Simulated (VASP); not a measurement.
# Li16HS8 (a cell with a defect) in VASP: single point with r2SCANh

Aim: the single point of Li16HS8 (a cell with a defect) with r2SCANh.

Everything below comes from runs of VASP 6.6.1. Logs are shortened: lines on timing, memory, paths and dates and some standing lists are left out, and cuts for length are marked.

## Step 1: The cell of the first run

The cell holds a defect, 25 atoms: a = 8.048 Å, b = 8.048 Å, c = 8.048 Å, α = 60.00°, β = 60.00°, γ = 60.00°.

## Step 2: Single point, r2SCANh

POSCAR

```
Li16HS8
1.0
    0.0000000000      5.6905424050      5.6905424050
    5.6905424050      0.0000000000      5.6905424050
    5.6905424050      5.6905424050      0.0000000000
Li S H
16 8 1
Direct
    0.3757108377      0.3770434455      0.3638933523
    0.1240666563      0.1315996060      0.1123610395
    0.3962812390      0.3750443737      0.8547096035
    0.0886759818      0.1445160049      0.6233296891
    0.3756923047      0.8843857827      0.3638872214
    0.1240610861      0.6330023324      0.1123405877
    0.3759435948      0.8847586020      0.8555858915
    0.1239239638      0.6327647296      0.6115426059
    0.8663355770      0.3749537001      0.3848332138
    0.6346443527      0.1437792478      0.0788836249
    0.8660566760      0.3746727568      0.8544000501
    0.6360007218      0.1450000953      0.6238703289
    0.8678980268      0.8845186862      0.3640961225
    0.6229712817      0.6329229487      0.1122152911
    0.8661022966      0.9058183526      0.8544625379
    0.6360082854      0.5961522718      0.6238738533
    0.0063073960      0.0001917657     -0.0056479123
    0.0064623303     -0.0002636295      0.4794713262
   -0.0011608351      0.5073483185     -0.0125422823
    0.0064747044      0.5153865093      0.4794353168
    0.4913736492      0.0001359156     -0.0057091636
    0.4987047423      0.0081591061      0.4860064164
    0.4913475900      0.5152795026     -0.0057035526
    0.4909918580      0.5153422600      0.4793650334
    0.7491922539      0.2581602601      0.7356268806
```

INCAR.step1

```
SYSTEM = Li16HS8
PREC     = Accurate       ! precision mode
ENCUT    = 520            ! plane-wave cutoff, eV
EDIFF    = 1E-5           ! SCF threshold, eV
ISMEAR   = -1             ! smearing method
SIGMA    = 0.01           ! smearing width, eV
LREAL    = Auto         
LASPH    = .True.         ! aspherical terms in the spheres
NELM     = 80             ! most SCF steps
ALGO     = Normal         ! electronic algorithm
ISIF     = 2              ! what is computed and relaxed
LWAVE    = .True.         ! write WAVECAR
LCHARG   = .False.        ! write CHGCAR
GGA      = PE             ! functional
NELECT   = 98.0         
NBANDS   = 66             ! bands
LUSENCCL = .False.
```

INCAR.step2

```
SYSTEM = Li16HS8
PREC     = Accurate       ! precision mode
ENCUT    = 520            ! plane-wave cutoff, eV
EDIFF    = 1E-7           ! SCF threshold, eV
ISMEAR   = -1             ! smearing method
SIGMA    = 0.01           ! smearing width, eV
LREAL    = Auto         
LASPH    = .True.         ! aspherical terms in the spheres
NELM     = 80             ! most SCF steps
ALGO     = Normal         ! electronic algorithm
ISIF     = 2              ! what is computed and relaxed
LWAVE    = .False.        ! write WAVECAR
LCHARG   = .False.        ! write CHGCAR
METAGGA  = R2SCAN         ! meta-GGA
LHFCALC  = .True.         ! exact exchange
AEXX     = 0.1            ! exact-exchange fraction
LMIXTAU  = .True.       
PRECFOCK = Fast         
ISTART   = 1            
NELECT   = 98.0         
NBANDS   = 66             ! bands
LUSENCCL = .False.
```

KPOINTS

```
regular mesh
0
Gamma
  1 1 1
  0 0 0
```

Potentials or basis: VASP PAW PBE potentials, release 64 (Li_sv, S, H).

On the command line:

```console
> cat potpaw_PBE.64/Li_sv/POTCAR potpaw_PBE.64/S/POTCAR potpaw_PBE.64/H/POTCAR > POTCAR
> cp INCAR.step1 INCAR
> mpirun -np 1 vasp_gam > vasp.out
> cp INCAR.step2 INCAR
> mpirun -np 1 vasp_gam > vasp.out
```

OUTCAR:

```text
SYSTEM = Li16HS8
   PREC = Accurate
   ENCUT = 520
   EDIFF = 1E-7
   ISMEAR = -1
   LREAL = Auto
   LASPH = .True.
   NELM = 80
   ISIF = 2
   METAGGA = R2SCAN
   LHFCALC = .True.
   AEXX = 0.1
   PRECFOCK = Fast
   ISTART = 1
   NELECT = 98.0

 ion  position               nearest neighbor table
   1  0.376  0.377  0.364-  22 2.42  24 2.43  20 2.43  23 2.43
   2  0.124  0.132  0.112-  18 2.41  17 2.41  21 2.41  19 2.47
   3  0.396  0.375  0.855-  23 2.47  21 2.47  24 2.48  19 2.61
   4  0.089  0.145  0.623-  18 2.45  20 2.45  17 2.45  22 2.69
   5  0.376  0.884  0.364-  22 2.42  24 2.43  18 2.43  21 2.43
   6  0.124  0.633  0.112-  20 2.41  17 2.41  23 2.41  19 2.47
   7  0.376  0.885  0.856-  22 2.43  23 2.43  21 2.43  17 2.43
   8  0.124  0.633  0.612-  20 2.41  18 2.41  24 2.41  19 2.47
   9  0.866  0.375  0.385-  20 2.47  18 2.47  24 2.48  19 2.61
  10  0.635  0.144  0.079-  23 2.46  21 2.46  17 2.46  22 2.68
  11  0.866  0.375  0.854-  17 2.47  23 2.47  20 2.47  19 2.62
  12  0.636  0.145  0.624-  24 2.45  21 2.45  18 2.45
  13  0.868  0.885  0.364-  22 2.43  20 2.43  18 2.43  17 2.43
  14  0.623  0.633  0.112-  24 2.41  23 2.41  21 2.41  19 2.47
  15  0.866  0.906  0.854-  17 2.47  21 2.47  18 2.47  19 2.62
  16  0.636  0.596  0.624-  24 2.45  23 2.45  20 2.45
  17  0.006  0.000  0.994-   2 2.41   6 2.41   7 2.43  13 2.43   4 2.45  10 2.46  15 2.47  11 2.47

  18  0.006  1.000  0.479-   8 2.41   2 2.41  13 2.43   5 2.43  12 2.45   4 2.45  15 2.47   9 2.47

  19  0.999  0.507  0.987-   2 2.47   6 2.47  14 2.47   8 2.47   9 2.61   3 2.61  15 2.62  11 2.62

  20  0.006  0.515  0.479-   8 2.41   6 2.41  13 2.43   1 2.43  16 2.45   4 2.45  11 2.47   9 2.47

  21  0.491  0.000  0.994-  14 2.41   2 2.41   7 2.43   5 2.43  12 2.45  10 2.46  15 2.47   3 2.47

  22  0.499  0.008  0.486-   1 2.42   5 2.42  13 2.43   7 2.43  10 2.68   4 2.69
  23  0.491  0.515  0.994-  14 2.41   6 2.41   7 2.43   1 2.43  16 2.45  10 2.46  11 2.47   3 2.47

  24  0.491  0.515  0.479-   8 2.41  14 2.41   5 2.43   1 2.43  16 2.45  12 2.45   3 2.48   9 2.48

  25  0.749  0.258  0.736-

  LATTYP: Found a face centered cubic cell.
 ALAT       =    11.3810848100

  Lattice vectors:

 A1 = (   0.0000000000,   5.6905424050,   5.6905424050)
 A2 = (   5.6905424050,   0.0000000000,   5.6905424050)
 A3 = (   5.6905424050,   5.6905424050,   0.0000000000)

Analysis of symmetry for initial positions (statically):
=====================================================================
 Subroutine PRICEL returns:
 Original cell was already a primitive cell.

 Routine SETGRP: Setting up the symmetry group for a
 face centered cubic supercell.

 Subroutine GETGRP returns: Found  1 space group operations
 (whereof  1 operations were pure point group operations)
 out of a pool of 48 trial point group operations.

The static configuration has the point symmetry C_1 .

Analysis of symmetry for dynamics (positions and initial velocities):
=====================================================================
 Subroutine PRICEL returns:
 Original cell was already a primitive cell.

 Routine SETGRP: Setting up the symmetry group for a
 face centered cubic supercell.

 Subroutine GETGRP returns: Found  1 space group operations
 (whereof  1 operations were pure point group operations)
 out of a pool of 48 trial point group operations.

The dynamic configuration has the point symmetry C_1 .

 Subroutine INISYM returns: Found  1 space group operations
 (whereof  1 operations are pure point group operations),
 and found     1 'primitive' translations

----------------------------------------------------------------------------------------

                                     Primitive cell

  volume of cell :     368.5454

  direct lattice vectors                    reciprocal lattice vectors
     0.000000000  5.690542405  5.690542405    -0.087865086  0.087865086  0.087865086
     5.690542405  0.000000000  5.690542405     0.087865086 -0.087865086  0.087865086
     5.690542405  5.690542405  0.000000000     0.087865086  0.087865086 -0.087865086

  length of vectors
     8.047642246  8.047642246  8.047642246     0.152186794  0.152186794  0.152186794

  position of ions in fractional coordinates (direct lattice)
     0.375710838  0.377043446  0.363893352
     0.124066656  0.131599606  0.112361040
     0.396281239  0.375044374  0.854709603
     0.088675982  0.144516005  0.623329689
     0.375692305  0.884385783  0.363887221
     0.124061086  0.633002332  0.112340588
[... 17 lines left out ...]
     0.490991858  0.515342260  0.479365033
     0.749192254  0.258160260  0.735626881

  ion indices of the primitive-cell ions
   primitive index   ion index
                 1           1
                 2           2
                 3           3
                 4           4
                 5           5
                 6           6
[... 17 lines left out ...]
                24          24
                25          25

----------------------------------------------------------------------------------------

 KPOINTS: regular mesh

Automatic generation of k-mesh.
 Grid dimensions read from file:
 generate k-points for:    1    1    1

 Generating k-lattice:

  Cartesian coordinates                     Fractional coordinates (reciprocal lattice)
    -0.087865086  0.087865086  0.087865086     1.000000000  0.000000000  0.000000000
     0.087865086 -0.087865086  0.087865086     0.000000000  1.000000000  0.000000000
     0.087865086  0.087865086 -0.087865086     0.000000000  0.000000000  1.000000000

  Length of vectors
     0.152186794  0.152186794  0.152186794

  Shift w.r.t. Gamma in fractional coordinates (k-lattice)
     0.000000000  0.000000000  0.000000000

 Subroutine IBZKPT returns following result:
 ===========================================

 Found      1 irreducible k-points:

 Following reciprocal coordinates:
            Coordinates               Weight
  0.000000  0.000000  0.000000      1.000000
   k-points           NKPTS =      1   k-points in BZ     NKDIM =      1   number of bands    NBANDS=     66
   number of dos      NEDOS =    301   number of ions     NIONS =     25
   total plane-waves  NPLWV = 216000
   dimension x,y,z NGX =    60 NGY =   60 NGZ =   60
   dimension x,y,z NGXF=   120 NGYF=  120 NGZF=  120
   ions per type =              16   8   1
   NGX,Y,Z   is equivalent  to a cutoff of  12.39, 12.39, 12.39 a.u.
   NGXF,Y,Z  is equivalent  to a cutoff of  24.79, 24.79, 24.79 a.u.
 SYSTEM =  Li16HS8
   PREC   = accura    normal or accurate (medium, high low for compatibility)
   ISTART =      1    job   : 0-new  1-cont  2-samecut
   ICHARG =      0    charge: 1-file 2-atom 10-const
   ISPIN  =      1    spin polarized calculation?
   LNONCOLLINEAR =      F non collinear calculations
   LSORBIT =      F    spin-orbit coupling
   LASPH  =      T    aspherical Exc in radial PAW
   ENCUT  =  520.0 eV  38.22 Ry    6.18 a.u.  14.96 14.96 14.96*2*pi/ulx,y,z
   NELM   =     80;   NELMIN=  2; NELMDL=  0     # of ELM steps
   EDIFF  = 0.1E-06   stopping-criterion for ELM
   LREAL  =      T    real-space projection
   EDIFFG = 0.1E-05   stopping-criterion for IOM
   NSW    =      0    number of steps for IOM
   IBRION =     -1    ionic relax: 0-MD 1-quasi-New 2-CG
   NFREE  =      0    steps in history (QN), initial steepest desc. (CG)
   ISIF   =      2    stress and relaxation
   ISYM   =      3    0-nonsym 1-usesym 2-fastsym
   POTIM  = 0.5000    time-step for ionic-motion
   TEBEG  =    0.0;   TEEND  =   0.0 temperature during run
   PSTRESS=    0.0 pullay stress
   NELECT =      98.0000    total number of electrons
   NUPDOWN=      -1.0000    fix difference up-down
   EMIN   =  10.00;   EMAX   =-10.00  energy-range for DOS
   EFERMI =   0.00;   METHOD = LEGACY
   ISMEAR =    -1;   SIGMA  =   0.01  broadening in eV -4-tet -1-fermi 0-gaus
   EFERMI_NEDOS =   21; number of points for ismear=-14 and -15
   IALGO  =     38    algorithm
   IMIX   =      1    mixing-type and parameters
     AMIX     =   0.40;   BMIX     =  1.00
     AMIX_MAG =   1.60;   BMIX_MAG =  1.00
  volume/ion in A,a.u.               =      14.74        99.48
  Fermi-wavevector in a.u.,A,eV,Ry     =   1.052737  1.989384 15.078725  1.108255
  Thomas-Fermi vector in A             =   2.187831
   LORBIT       =      0    0 simple, 1 ext, 2 COOP (PROOUT), +10 PAW based schemes
   METAGGA = R2SCAN    functional components
   LHFCALC =     T    Hartree Fock is set to
   PRECFOCK=fast      Normal, Fast or Accurate (Low or Medium for compatibility)
   ENCUT4O =  -1.0   cutoff for four orbital integrals eV
   NKREDX  =     1    reduce k-point grid by
   NKREDY  =     1    reduce k-point grid by
   NKREDZ  =     1    reduce k-point grid by
   AEXX    =    0.1000 exact exchange contribution
   HFSCREEN=    0.0000 screening length (either q_TF or 0.3 A-1)
   HFSCREENC=   0.0000 screening length for correlation (either q_TF or 0.3 A-1)
   ENCUTFOCK=  -1.0 apply spherical cutoff to Coloumb kernel
   IVDW    =     0    specifies the selected vdW correction
   LEPSILON=     F    determine dielectric tensor
   LRPA    =     F    only Hartree local field effects (RPA)
 non-spin polarized calculation
  energy-cutoff  :      520.00
  volume of cell :      368.55
 maximum number of plane-waves:      4921
 NGX is ok and might be reduce to    60
  NGX = 30; NGY = 30; NGZ = 30

 number of electron      97.9999997 magnetization

 Free energy of the ion-electron system (eV)
  ---------------------------------------------------
  ext. energy  EPLUGINS =         0.00000000
  ---------------------------------------------------
  free energy    TOTEN  =      -138.34216246 eV

  energy without entropy =     -138.34216246  energy(sigma->0) =     -138.34216246

 E-fermi :   1.3015     XC(G=0):  -8.2271

 val. band max:        1.0506079907   @ k =   0.0000   0.0000   0.0000
 cond. band min:       5.3993472786   @ k =   0.0000   0.0000   0.0000
 fundamental gap:      4.3487392880
 Fermi energy:         1.3015006842

 k-point     1 :       0.0000    0.0000    0.0000
  band No.  band energies     occupation
      1     -46.1743      2.00000
      2     -46.1693      2.00000
      3     -46.1671      2.00000
      4     -46.1661      2.00000
      5     -46.0906      2.00000
      6     -46.0792      2.00000
[... 53 lines left out ...]
     60       8.5497      0.00000
     61       8.5504      0.00000
 [bands above 61 left out]

------------------------ aborting loop because EDIFF is reached ----------------------------------------

  FORCE on cell =-STRESS in cart. coord.  units (eV):
  Direction    XX          YY          ZZ          XY          YZ          ZX
  --------------------------------------------------------------------------------------
  -------------------------------------------------------------------------------------
  Total       11.2489915     11.2572031     11.3039056      0.0197216     -0.0242331      0.0023229
  in kB       48.9027388     48.9384372     49.1414670      0.0857357     -0.1053486      0.0100984
  external PRESSURE =      48.9942143 kB  Pullay stress =       0.0000000 kB

 VOLUME and BASIS-vectors are now :
 -----------------------------------------------------------------------------
  energy-cutoff  :      520.00
  volume of cell :      368.55
      direct lattice vectors                 reciprocal lattice vectors
     0.000000000  5.690542405  5.690542405    -0.087865086  0.087865086  0.087865086
     5.690542405  0.000000000  5.690542405     0.087865086 -0.087865086  0.087865086
     5.690542405  5.690542405  0.000000000     0.087865086  0.087865086 -0.087865086

 POSITION                                       TOTAL-FORCE (eV/Angst)
 -----------------------------------------------------------------------------------
      4.21633      4.20875      4.28358        -0.018037     -0.001494     -0.005362
      1.38827      1.34540      1.45488         0.018705      0.002030     -0.007849
      6.99797      7.11882      4.38926        -0.007082     -0.020563      0.002633
      4.36946      4.05170      1.32699        -0.002154      0.002374      0.005733
      7.10335      4.20861      7.17053        -0.003750     -0.003465      0.006867
      4.24141      1.34525      4.30810        -0.011077      0.013561     -0.020644
[... 17 lines left out ...]
      5.66042      5.52186      5.72659         0.002948     -0.010400      0.003116
      5.65519      8.44943      5.73238         0.004026     -0.000195      0.001083
 -----------------------------------------------------------------------------------
    total drift:                               -0.050200      0.043674     -0.089245

  FREE ENERGIE OF THE ION-ELECTRON SYSTEM (eV)
  ---------------------------------------------------
  free  energy   TOTEN  =      -138.3421624588 eV

  energy  without entropy=     -138.3421624587  energy(sigma->0) =     -138.34216246
```

It took 4.3 min on 1 × NVIDIA H100 80GB with 1 thread of AMD EPYC 7R13 (Zen 3), shared host; peak memory 1.4 GiB.

Results:

- Free energy: -138.3422 eV
- Largest force: 0.032 eV/Å

Forces in eV/Å, atoms in the order of the input:
```
Li  -0.018 -0.001 -0.005
Li   0.019  0.002 -0.008
Li  -0.007 -0.021  0.003
Li  -0.002  0.002  0.006
Li  -0.004 -0.003  0.007
Li  -0.011  0.014 -0.021
Li  -0.013 -0.006  0.000
Li   0.005  0.020 -0.016
Li   0.017  0.016 -0.007
Li   0.006 -0.005  0.009
Li   0.000 -0.003  0.032
Li   0.001 -0.019  0.000
Li  -0.009 -0.008 -0.004
Li  -0.013  0.022 -0.008
Li   0.001  0.012 -0.019
Li   0.003 -0.008  0.019
S    0.000  0.007  0.000
S   -0.004 -0.001  0.001
S    0.005 -0.002  0.001
S    0.001 -0.002  0.010
S    0.001 -0.003 -0.008
S    0.004  0.001  0.002
S    0.011 -0.003  0.002
S    0.003 -0.010  0.003
H    0.004  0.000  0.001
```

Caveat: the k points lie up to 0.96 Å⁻¹ apart; the cell carries a net charge on a neutralising background, which shifts energy and pressure; the cell is charged against a uniform background, so pressure and absolute levels hang on convention; the cutoff is under 1.25 times the usual one of these potentials, so pressure, stress and relaxed cells hold a basis-set (Pulay) error; the PAW data sets were made with another functional, which shifts forces and pressure a little.
